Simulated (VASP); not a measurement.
## YSi2Ir2: structure and properties in VASP

What structure and properties does r2SCAN give YSi2Ir2, and how near are they to the measured ones? The steps: full relaxation (r2SCAN), density, ELF and potential (r2SCAN), band structure (r2SCAN), density of states (r2SCAN), electric field gradients (r2SCAN), independent-particle dielectric function (r2SCAN) and band structure (r2SCAN), changed input. The start is a computed cell from the Materials Project.

Method: r2SCAN; plane waves and PAW (Y_sv, Si, Ir), in VASP 6.6.1.

The experiments to compare with:

For YIr2Si2, ThCr2Si2-type (low-temperature polymorph) (annealed at 900 C and slowly cooled, 300 K), “Superconductivity in the YIr2Si2 and LaIr2Si2 Polymorphs” (2012, arxiv:1205.6667) gives, by powder XRD, Rietveld: lattice constant a 4.0483 ± 0.0002 Å.

Most raw output is cut from this account.

### Step 1. Set-up

Before any relaxation, the start is as follows. Symmetry: I4/mmm, No. 139, tetragonal system. The conventional cell has a = 4.068 Å, b = 4.068 Å, c = 9.926 Å, α = 90.00°, β = 90.00°, γ = 90.00°. Nearest to Y lie 10 Si at 3.12 to 3.75 Å and 8 Ir at 3.21 Å. Si has 4 Ir at 2.40 Å and 1 Si at 2.42 Å and 5 Y at 3.12 to 3.75 Å nearest. Nearest to Ir lie 4 Si at 2.40 Å and 4 Ir at 2.88 Å and 4 Y at 3.21 Å. Farther neighbours are not listed.

### Step 2. Full relaxation (r2SCAN)

Properties are meant for the cell that this level of theory prefers, so cell and atoms are relaxed first (ISIF = 3) until forces and stress are small; EDIFFG sets the threshold. r2SCAN adds the kinetic-energy density, costs more than a GGA and is run with LASPH.

Input file INCAR:

```
SYSTEM = YSi2Ir2
PREC = Accurate
ENCUT = 400
EDIFF = 1E-06
NELM = 100
ISMEAR = 1
SIGMA = 0.2
LREAL = .FALSE.
ALGO = Normal
METAGGA = R2SCAN
LASPH = .TRUE.
NBANDS = 24
LORBIT = 11
LWAVE = .FALSE.
LCHARG = .FALSE.
KPAR = 4
IBRION = 2
NSW = 60
ISIF = 3
EDIFFG = -0.01
```

Input file POSCAR:

```
YSi2Ir2
1.0
   -4.0681275848      0.0000000000      0.0000000000
    0.0000000000      4.0681275848      0.0000000000
    2.0340637924     -2.0340637924     -4.9628630930
Y Si Ir
1 2 2
Direct
    0.0000000000      0.0000000000      0.0000000000
    0.3780129400      0.3780129400      0.7560258800
    0.6219870600      0.6219870600      0.2439741200
    0.7500000000      0.2500000000      0.5000000000
    0.2500000000      0.7500000000      0.5000000000
```

Input file KPOINTS:

```
Automatic mesh
0
Gamma
7 7 7
0 0 0
```

PAW data sets: Y_sv, Si and Ir (PBE family, release 64).

Launch:

```
$ mpirun -np 4 vasp_std
```

The job ended after 2.2 min (4 MPI ranks of AMD EPYC 7R43, shared host; peak memory 0.82 GiB).

This run has no spin polarisation. Its electron count is odd, so without a moment it is a metal by construction. The PAW data sets were made with PBE, which is usual practice but a small mismatch for other functionals. The run keeps the 16 symmetry operations of its start, so it cannot find a distortion of lower symmetry.

Little changed from the start: no atom moved by 0.005 Å and no cell edge by 0.1 %.

This step gave:

| Item | Value |
| --- | --- |
| electrons | 37 |
| bands | 24 |
| irreducible k-points | 40 |
| symmetry operations | 16 |
| free energy (TOTEN) | -148.5020 eV |
| energy at zero smearing | -148.5003 eV |
| Fermi energy | 8.335 eV |
| pressure | -0.04752 GPa |
| metallic | yes |
| SCF cycles over all ionic steps | 25 |

It ends with a largest force of 0.008 eV/Å and a pressure of -0.05 GPa.

### Step 3. Density, ELF and potential (r2SCAN)

The relaxed cell gets a fresh self-consistent run, on a basis set for its own volume, to fix the density and to check the remaining stress.

Edit INCAR of step 2 so:

```diff
@@ -14,7 +14,5 @@
 LWAVE = .FALSE.
-LCHARG = .FALSE.
-KPAR = 4
-IBRION = 2
-NSW = 60
-ISIF = 3
-EDIFFG = -0.01
+LCHARG = .TRUE.
+ISIF = 2
+LELF = .TRUE.
+LVHAR = .TRUE.
```

Input file POSCAR:

```
YSi2Ir2
1.0
   -4.0714736863      0.0000000000      0.0000000000
    0.0000000000      4.0714736863      0.0000000000
    2.0357368432     -2.0357368432     -4.9598065908
Y Si Ir
1 2 2
Direct
    0.0000000000      0.0000000000      0.0000000000
    0.3777502069      0.3777502069      0.7555004138
    0.6222497931      0.6222497931      0.2444995862
    0.7500000000      0.2500000000      0.5000000000
    0.2500000000      0.7500000000      0.5000000000
```

KPOINTS is that of step 2.

Launch:

```
$ mpirun -np 4 vasp_std
```

It took 77 s on 4 MPI ranks; peak memory 0.49 GiB.

This step gave:

```yaml
scf_cycles: 15
pressure: -0.05188 GPa
```

Valence electrons inside each PAW sphere by angular momentum. Sphere charges, by row:

```csv
atom,s (e),p (e),d (e),f (e),tot (e)
Y1,2.156,6.36,0.932,0.047,9.495
Si2,0.724,0.94,0,0,1.664
Si3,0.724,0.94,0,0,1.664
Ir4,0.675,0.75,7.191,0,8.616
Ir5,0.675,0.75,7.191,0,8.616
```

ELF in the ac plane of the conventional cell at fractional y = 0.000, with atoms of Y and Si and Ir within 0.2 Å of it. It is the smooth field of the valence electrons, not physical close to the nuclei.

Ten even steps from '0' (0.02) to '9' (0.87), each cell a mean:
```
77751012102677
76521234321367
21113444442112
00134433343210
11233200133321
23332000013332
45553100024554
24665321246663
02676543457741
13576544457642
87765433345778
99864211234789
99864322235789
56665444456665
02576544457741
13676433456752
45664210135664
34443000014444
22333100023322
11234321233321
00123443443210
43212344431124
77631133211577
67751011102777
```
Columns run along a (4.1 Å), rows up along c (9.9 Å), edges of the conventional cell, whose origin can differ from the input's. Atoms in or near the plane, at fractional coordinates: Y at (0.00, 0.00), Si at (0.00, 0.62), Si at (0.00, 0.38), Ir at (0.50, 0.75), Ir at (0.50, 0.25).

Valence density in the ac plane of the conventional cell at fractional y = 0.000, with atoms of Y and Si and Ir within 0.2 Å of it. It is the smooth field of the valence electrons, not physical close to the nuclei.

Ten even steps from '_' (-0.1 e/Å³) to '@' (4.5 e/Å³), each cell a mean:
```
%%##==..______________::++%%
==--..________________..::--
____________________________
__________..........________
________..::------::..______
______..::--++++==--....____
____....::--==++==--::....__
__........::::--::::......__
____....................____
____________________________
....____________________....
....______________________..
....____________________....
____________________________
______..______________..____
____......................__
__......::--------::......__
______..::--++++==--::..____
______..::--==++==--..______
________..::::--::....______
____________......__________
....____________________....
**++::..______________..--++
@@%%==..______________::**@@
```
Columns run along a (4.1 Å), rows up along c (9.9 Å), edges of the conventional cell, whose origin can differ from the input's. Atoms in or near the plane, at fractional coordinates: Y at (0.00, 0.00), Si at (0.00, 0.62), Si at (0.00, 0.38), Ir at (0.50, 0.75), Ir at (0.50, 0.25).

Electrostatic potential energy in the ac plane of the conventional cell at fractional y = 0.000, with atoms of Y and Si and Ir within 0.2 Å of it. With pseudopotentials it is smooth inside the atoms' cores, unlike the true potential.

Values in eV, 24 rows by 14 columns, each cell a mean:
```
-25 -22 -18 -12  -5  -1   2   2   1  -2  -8 -15 -20 -24
-18 -16 -13  -8  -2   1   2   2   2   0  -4 -10 -15 -17
 -9  -7  -5  -2   0   0   0   0   0   0  -1  -3  -6  -8
 -1  -1   0   0  -3  -7 -12 -13 -10  -5  -1   0   0  -1
  2   2   1  -3 -13 -27 -38 -41 -34 -22  -8  -1   1   2
  1   1  -1  -6 -23 -40 -53 -56 -49 -34 -14  -3   0   1
 -9  -7  -5  -7 -20 -37 -49 -52 -45 -30 -13  -5  -5  -8
-53 -38 -16  -7 -10 -19 -28 -30 -25 -15  -8  -9 -24 -46
-77 -73 -40  -9  -3  -3  -5  -6  -4  -3  -5 -19 -56 -77
-77 -68 -35  -8  -1   1   2   2   2   1  -3 -16 -50 -75
-37 -25 -11  -3   1   2   2   2   2   2  -1  -6 -16 -31
 -7  -5  -2   0   2   2   2   2   2   2   1  -1  -3  -6
-13  -9  -4  -1   1   2   2   2   2   2   1  -2  -6 -11
-59 -44 -19  -5   0   2   2   2   2   1  -2  -9 -29 -53
-77 -73 -42  -9  -2   0   0   0   0   0  -4 -19 -57 -77
-76 -65 -32  -8  -5  -8 -12 -13 -10  -6  -5 -15 -47 -72
-29 -20  -9  -7 -14 -27 -38 -41 -34 -22 -10  -7 -13 -25
 -3  -3  -3  -7 -23 -40 -53 -56 -49 -34 -15  -4  -2  -3
  2   1   0  -5 -20 -37 -49 -52 -45 -30 -12  -2   1   2
  1   1   1  -2  -8 -19 -28 -30 -25 -14  -5   0   1   1
 -4  -3  -1   0  -1  -3  -5  -6  -4  -2  -1  -1  -2  -3
-13 -11  -8  -4  -1   1   2   2   1   0  -2  -6  -9 -12
-21 -19 -15 -10  -4   0   2   2   1  -1  -6 -12 -17 -20
-26 -24 -19 -13  -6  -1   1   2   1  -3  -9 -16 -21 -25
```
Columns run along a (4.1 Å; values clipped at the 3rd and 97th percentile), rows up along c (9.9 Å), edges of the conventional cell, whose origin can differ from the input's. Atoms in or near the plane, at fractional coordinates: Y at (0.00, 0.00), Si at (0.00, 0.62), Si at (0.00, 0.38), Ir at (0.50, 0.75), Ir at (0.50, 0.25).

In this run the pressure is -0.05 GPa, small enough to go on.

### Step 4. Band structure (r2SCAN)

Levels along the symmetry lines show where the bands peak and cross; KPOINTS_OPT computes them in the converged potential.

Edit INCAR of step 3 so:

```diff
@@ -11,8 +11,6 @@
 LASPH = .TRUE.
-NBANDS = 24
+NBANDS = 33
 LORBIT = 11
 LWAVE = .FALSE.
-LCHARG = .TRUE.
-ISIF = 2
-LELF = .TRUE.
-LVHAR = .TRUE.
+LCHARG = .FALSE.
+KPAR = 4
```

POSCAR is that of step 3.

KPOINTS is that of step 3.

Input file KPOINTS_OPT:

```
Line mode
16
Line-mode
Reciprocal
  0.00000000   0.00000000   0.00000000 GAMMA
 -0.50000000   0.50000000   0.00000000 X

 -0.50000000   0.50000000   0.00000000 X
 -0.41576670   0.58423330  -0.08423330 Y

 -0.41576670   0.58423330  -0.08423330 Y
  0.00000000   0.58423330  -0.29211665 S

  0.00000000   0.58423330  -0.29211665 S
  0.00000000   0.00000000   0.00000000 GAMMA

  0.00000000   0.00000000   0.00000000 GAMMA
  0.00000000   0.00000000   0.50000000 Z

  0.00000000   0.00000000   0.50000000 Z
  0.00000000   0.41576670   0.29211665 S1

  0.00000000   0.41576670   0.29211665 S1
  0.00000000   0.50000000   0.00000000 N

  0.00000000   0.50000000   0.00000000 N
 -0.50000000   0.50000000   0.25000000 P

 -0.50000000   0.50000000   0.25000000 P
 -0.41576670   0.41576670   0.50000000 Y1

 -0.41576670   0.41576670   0.50000000 Y1
  0.00000000   0.00000000   0.50000000 Z

 -0.50000000   0.50000000   0.00000000 X
 -0.50000000   0.50000000   0.25000000 P
```

Launch:

```
$ mpirun -np 4 vasp_std
```

Run time: 4.1 min. Hardware: 4 MPI ranks; peak memory 0.93 GiB.

Spin-orbit coupling is off here; with elements this heavy it splits and shifts levels by tenths of an eV or more. The cell is typed on its shortest vectors, so the axes of tensors and the coordinates of k-points follow the printed cell and not the standard setting.

Numbers from this step:

| Item | Value |
| --- | --- |
| SCF cycles | 14 |
| bands | 33 |
| pressure | -0.05843 GPa |

The electronic bands at the labelled points (eV, zero at the Fermi level; # counts the bands kept):

```
          point    #11    #12    #13    #14   #15   #16   #17   #18
              Γ  -1.29  -1.23  -1.23  -0.61  0.73  2.38  2.38  2.89
0.47 of the way  -2.13  -2.06  -1.63  -1.00  0.47  1.20  3.77  4.06
              X  -2.14  -1.97  -1.90  -1.67  1.03  1.26  3.73  3.94
0.53 of the way  -2.25  -1.99  -1.98  -1.27  1.03  1.28  3.76  3.92
              Y  -2.57  -2.00  -1.69  -0.82  1.03  1.33  3.83  3.85
0.53 of the way  -2.88  -2.30  -0.94   0.34  1.14  2.10  3.22  3.48
              S  -3.00  -2.98  -0.21   0.16  0.83  2.74  2.92  3.54
0.53 of the way  -2.28  -2.24  -1.35  -0.80  0.67  1.42  2.39  4.83
              Γ  -1.29  -1.23  -1.23  -0.61  0.73  2.38  2.38  2.89
0.53 of the way  -1.20  -0.96  -0.96   0.73  0.87  2.63  3.31  3.31
              Z  -0.67  -0.67  -0.23   0.73  1.92  2.43  3.83  3.83
0.47 of the way  -1.78  -1.43   0.59   0.63  2.24  2.44  2.74  2.91
             S1  -3.00  -2.98  -0.21   0.16  0.83  2.74  2.92  3.54
0.47 of the way  -3.14  -2.86  -0.89   0.07  1.19  2.73  2.95  3.72
              N  -3.29  -2.53  -1.53  -0.02  1.91  2.31  3.19  3.81
0.47 of the way  -2.60  -2.58  -1.47  -0.46  1.51  1.67  2.78  3.79
              P  -1.95  -1.95  -1.95  -1.93  1.17  1.17  3.30  4.39
0.47 of the way  -2.22  -2.00  -1.97  -1.44  1.09  1.25  3.40  4.29
             Y1  -2.57  -2.00  -1.69  -0.82  1.03  1.33  3.83  3.85
0.47 of the way  -2.28  -2.08   0.57   1.02  1.61  2.37  2.56  2.97
              Z  -0.67  -0.67  -0.23   0.73  1.92  2.43  3.83  3.83
      jump to X  -2.14  -1.97  -1.90  -1.67  1.03  1.26  3.73  3.94
0.47 of the way  -2.10  -1.97  -1.91  -1.75  1.07  1.24  3.46  4.21
              P  -1.95  -1.95  -1.95  -1.93  1.17  1.17  3.30  4.39
```

Of the projections kept (Y, Si, Ir), the largest for each band there; the rest of the weight can lie on other orbitals:

```
point      #11      #12      #13      #14      #15      #16      #17     #18
    Γ  Ir 0.97  Ir 0.63  Ir 0.63   Y 0.71  Ir 1.00  Ir 0.48  Ir 0.48  Y 0.96
    X  Ir 0.68  Ir 0.99  Ir 1.00  Ir 0.46  Ir 0.91  Ir 0.93  Si 0.62  Y 0.99
    Y  Ir 0.89  Ir 0.99  Ir 0.69  Ir 0.67  Ir 0.91  Ir 0.85  Si 0.52  Y 0.94
    S  Ir 0.97  Ir 0.98  Ir 0.64  Ir 0.51  Ir 0.62   Y 0.60   Y 0.67  Y 0.84
    Γ  Ir 0.97  Ir 0.63  Ir 0.63   Y 0.71  Ir 1.00  Ir 0.48  Ir 0.48  Y 0.96
    Z  Ir 0.77  Ir 0.77   Y 0.41  Ir 1.00  Ir 0.64   Y 1.00   Y 0.84  Y 0.84
```

There is no gap at this level.

### Step 5. Density of states (r2SCAN)

A density of states needs more k-points than a total energy; ISMEAR = -5 takes tetrahedra, and LORBIT projects the states on the PAW spheres. The mesh is finer than in the run before.

Edit INCAR of step 4 so:

```diff
@@ -5,3 +5,3 @@
 NELM = 100
-ISMEAR = 1
+ISMEAR = -5
 SIGMA = 0.2
@@ -16 +16,2 @@
 KPAR = 4
+NEDOS = 2001
```

POSCAR is that of step 4.

Input file KPOINTS:

```
Automatic mesh
0
Gamma
11 11 11
0 0 0
```

Launch:

```
$ mpirun -np 4 vasp_std
```

It took 4.5 min on 4 MPI ranks; peak memory 1.3 GiB.

With tetrahedra the forces and stress of a metal are not exact derivatives of the energy.

This step gave:

```yaml
scf_cycles: 16
irreducible_k_points: 126
free_energy_toten: -148.5147 eV
fermi_energy: 8.346 eV
pressure: -0.06727 GPa
dos_at_the_fermi_level: 2.271 states/eV/cell
```

The density of states has structure finer than the step of the table below, so its rows give means over 1 eV, whole bins alone (the curve runs from -12.0 to 4.81 eV). Peaks (eV: height): total -4.4: 7.95, -3.7: 5.64, -3.1: 5.53, -2.7: 5.61; Ir d -4.4: 4.61, -3.1: 3.59, -2.7: 4.11, -2.1: 3.59; Y d 2.2: 0.800, 4.4: 2.29; Ir p -4.4: 0.482, -3.7: 0.292, -2.1: 0.291, -1.4: 0.331; Si p -6.1: 0.469, -5.5: 0.571, -4.5: 0.606, -3.7: 0.332.

States under -12.0 eV and over 4.8 eV are left out. The density of states by energy, zero at the Fermi level; means over each step; 7 of 9 lines; values in states/eV/cell:

```
energy (eV)   total    Ir d      Y d     Ir p     Si p      Y p     Ir s
        -11    1.26  0.0847  0.00829   0.0574  0.00959   0.0318    0.193
        -10    1.02   0.137   0.0166   0.0611   0.0188   0.0133    0.100
         -9    1.32   0.294   0.0162    0.113   0.0444  0.00388    0.128
         -8  0.0679  0.0181   3.9e-4  0.00675  0.00228   9.8e-5  0.00318
         -7    2.08   0.700   0.0331   0.0437    0.252   0.0314    0.337
         -6    2.70    1.30   0.0420   0.0860    0.312   0.0424    0.175
         -5    4.65    2.65    0.108    0.176    0.441   0.0830    0.123
         -4    4.79    2.81    0.120    0.272    0.323    0.103   0.0648
         -3    4.71    3.14    0.119    0.224    0.220   0.0647   0.0508
         -2    3.20    2.13    0.114    0.202    0.110   0.0554   0.0202
         -1    2.13   0.861    0.250    0.187   0.0956   0.0635   0.0333
          0    1.43   0.467    0.239    0.110   0.0841   0.0383   0.0181
          1    2.67    1.32    0.401    0.117    0.157   0.0397   0.0531
          2    1.65   0.468    0.508   0.0980   0.0837   0.0153   0.0287
          3    2.36   0.331    0.906   0.0933   0.0927   0.0286    0.102
          4    3.59   0.384     1.74    0.111    0.150   0.0612    0.125
```

The finer mesh and the other smearing move the Fermi level by +0.01 eV from the 7×7×7 run, a small shift, which tests the Fermi level alone. Of the states within 0.3 eV of the Fermi level, the largest shares in the PAW spheres are Ir d 32 %, Y d 17 % and Ir p 8 %. The rest lies in smaller channels or between the spheres.

### Step 6. Electric field gradients (r2SCAN)

Field gradients probe how far the charge around each nucleus departs from cubic symmetry; LASPH keeps the non-spherical terms inside the spheres.

Input file INCAR:

```
SYSTEM = YSi2Ir2
PREC = Accurate
ENCUT = 400
EDIFF = 1E-07
NELM = 100
ISMEAR = 1
SIGMA = 0.2
LREAL = .FALSE.
ALGO = Normal
METAGGA = R2SCAN
LASPH = .TRUE.
NBANDS = 24
LORBIT = 11
LWAVE = .FALSE.
LCHARG = .FALSE.
KPAR = 4
LEFG = .TRUE.
```

POSCAR is that of step 5.

Input file KPOINTS:

```
Automatic mesh
0
Gamma
7 7 7
0 0 0
```

Launch:

```
$ mpirun -np 4 vasp_std
```

Run time: 78 s. Hardware: 4 MPI ranks; peak memory 0.75 GiB.

This step gave:

```
SCF cycles           : 17
bands                : 24
irreducible k-points : 40
free energy (TOTEN)  : -148.5020 eV
Fermi energy         : 8.335 eV
pressure             : -0.04881 GPa
```

Electric field gradients, by row:

```csv
atom,Vxx (V/Å²),Vyy (V/Å²),Vzz (V/Å²),asymmetry
Y1,19.1,19.1,-38.2,0
Si2,-0.984,-0.984,1.969,0
Si3,-0.984,-0.984,1.969,0
Ir4,-10.78,-10.78,21.57,0
Ir5,-10.78,-10.78,21.57,0
```

The largest gradient, -38.20 V/Å², sits on Y1; the stable nuclei of Y have no quadrupole moment in their ground state, so NMR and NQR don't see it.

### Step 7. Independent-particle dielectric function (r2SCAN)

LOPTICS sums transitions from filled to empty bands. The mesh is finer than in the run before. NBANDS is raised for it.

Input file INCAR:

```
SYSTEM = YSi2Ir2
PREC = Accurate
ENCUT = 400
EDIFF = 1E-06
NELM = 100
ISMEAR = 1
SIGMA = 0.2
LREAL = .FALSE.
ALGO = Normal
METAGGA = R2SCAN
LASPH = .TRUE.
NBANDS = 58
LORBIT = 11
LWAVE = .FALSE.
LCHARG = .FALSE.
KPAR = 4
LOPTICS = .TRUE.
NEDOS = 1500
CSHIFT = 0.1
```

POSCAR is that of step 6.

Input file KPOINTS:

```
Automatic mesh
0
Gamma
11 11 11
0 0 0
```

Launch:

```
$ mpirun -np 4 vasp_std
```

The job ended after 6.2 min (4 MPI ranks; peak memory 3 GiB).

These are independent-particle spectra without excitons or local fields, and fine structure depends on the mesh and on CSHIFT. The intraband (Drude) part is not in this spectrum.

This step gave:

```yaml
scf_cycles: 13
bands: 58
irreducible_k_points: 126
free_energy_toten: -148.5129 eV
energy_at_zero_smearing: -148.5111 eV
fermi_energy: 8.36 eV
pressure: -0.08594 GPa
```

The imaginary dielectric function has structure finer than the step of the table below, so its rows give means over 1 eV, whole bins alone (the curve runs from 0 to 25.0 eV). Peaks (eV: height): xx 0.3: 28.2; zz 0.8: 36.3, 4.9: 10.7.

Table of imaginary dielectric function by photon energy; means over each step:

```csv
photon energy (eV),xx,zz
1,17.9,29.6
2,16.4,9.99
3,13.7,6.09
4,10.1,7.68
5,8.89,9.98
6,8.37,9.14
7,6.75,7.50
8,7.55,6.68
9,6.00,5.78
10,4.81,4.76
11,3.94,3.62
12,2.74,2.83
13,2.19,1.90
14,1.96,1.37
15,1.81,1.31
16,1.36,1.26
17,1.03,1.02
18,0.856,1.01
19,0.773,0.921
20,0.587,0.935
21,0.498,0.633
22,0.404,0.502
23,0.413,0.504
24,0.678,0.624
```

Real dielectric function against photon energy:

```csv
photon energy (eV),xx,zz
0,59.2,36.5
1,21.1,15.0
2,10.7,2.83
3,3.18,4.94
4,2.79,7.96
5,2.47,4.26
6,1.01,1.69
7,0.800,0.860
8,0.784,-0.0628
9,-2.11,-1.21
10,-1.37,-1.63
11,-1.92,-1.52
12,-1.80,-1.80
13,-1.22,-1.46
14,-0.840,-0.904
15,-1.03,-0.522
16,-0.995,-0.397
17,-0.685,-0.167
18,-0.456,-0.149
19,-0.318,-0.0330
20,-0.166,-0.0634
21,-0.0143,-0.00808
22,0.200,0.202
23,0.481,0.418
24,0.600,0.643
```

[end of part 1 of 2]

[Lines on the potential files, build, host, timing and source positions are cut from VASP's logs without a mark.]

[Logs are printed without paths, hosts, clocks, repeated set-up lines and the standing remarks that a program may print on its own settings, such as how far it seeks lower states.]

[Hosts, paths, dates, database ids (printed as entryN), source tags and the programs' standing remarks are cut or masked in the printed files.]

[A measured line is paired with the nearest computed mode of its activity, which favours agreement.]

[In band tables of VASP the shares of atoms and orbitals are scaled to a sum of 1 inside the atoms' spheres.]
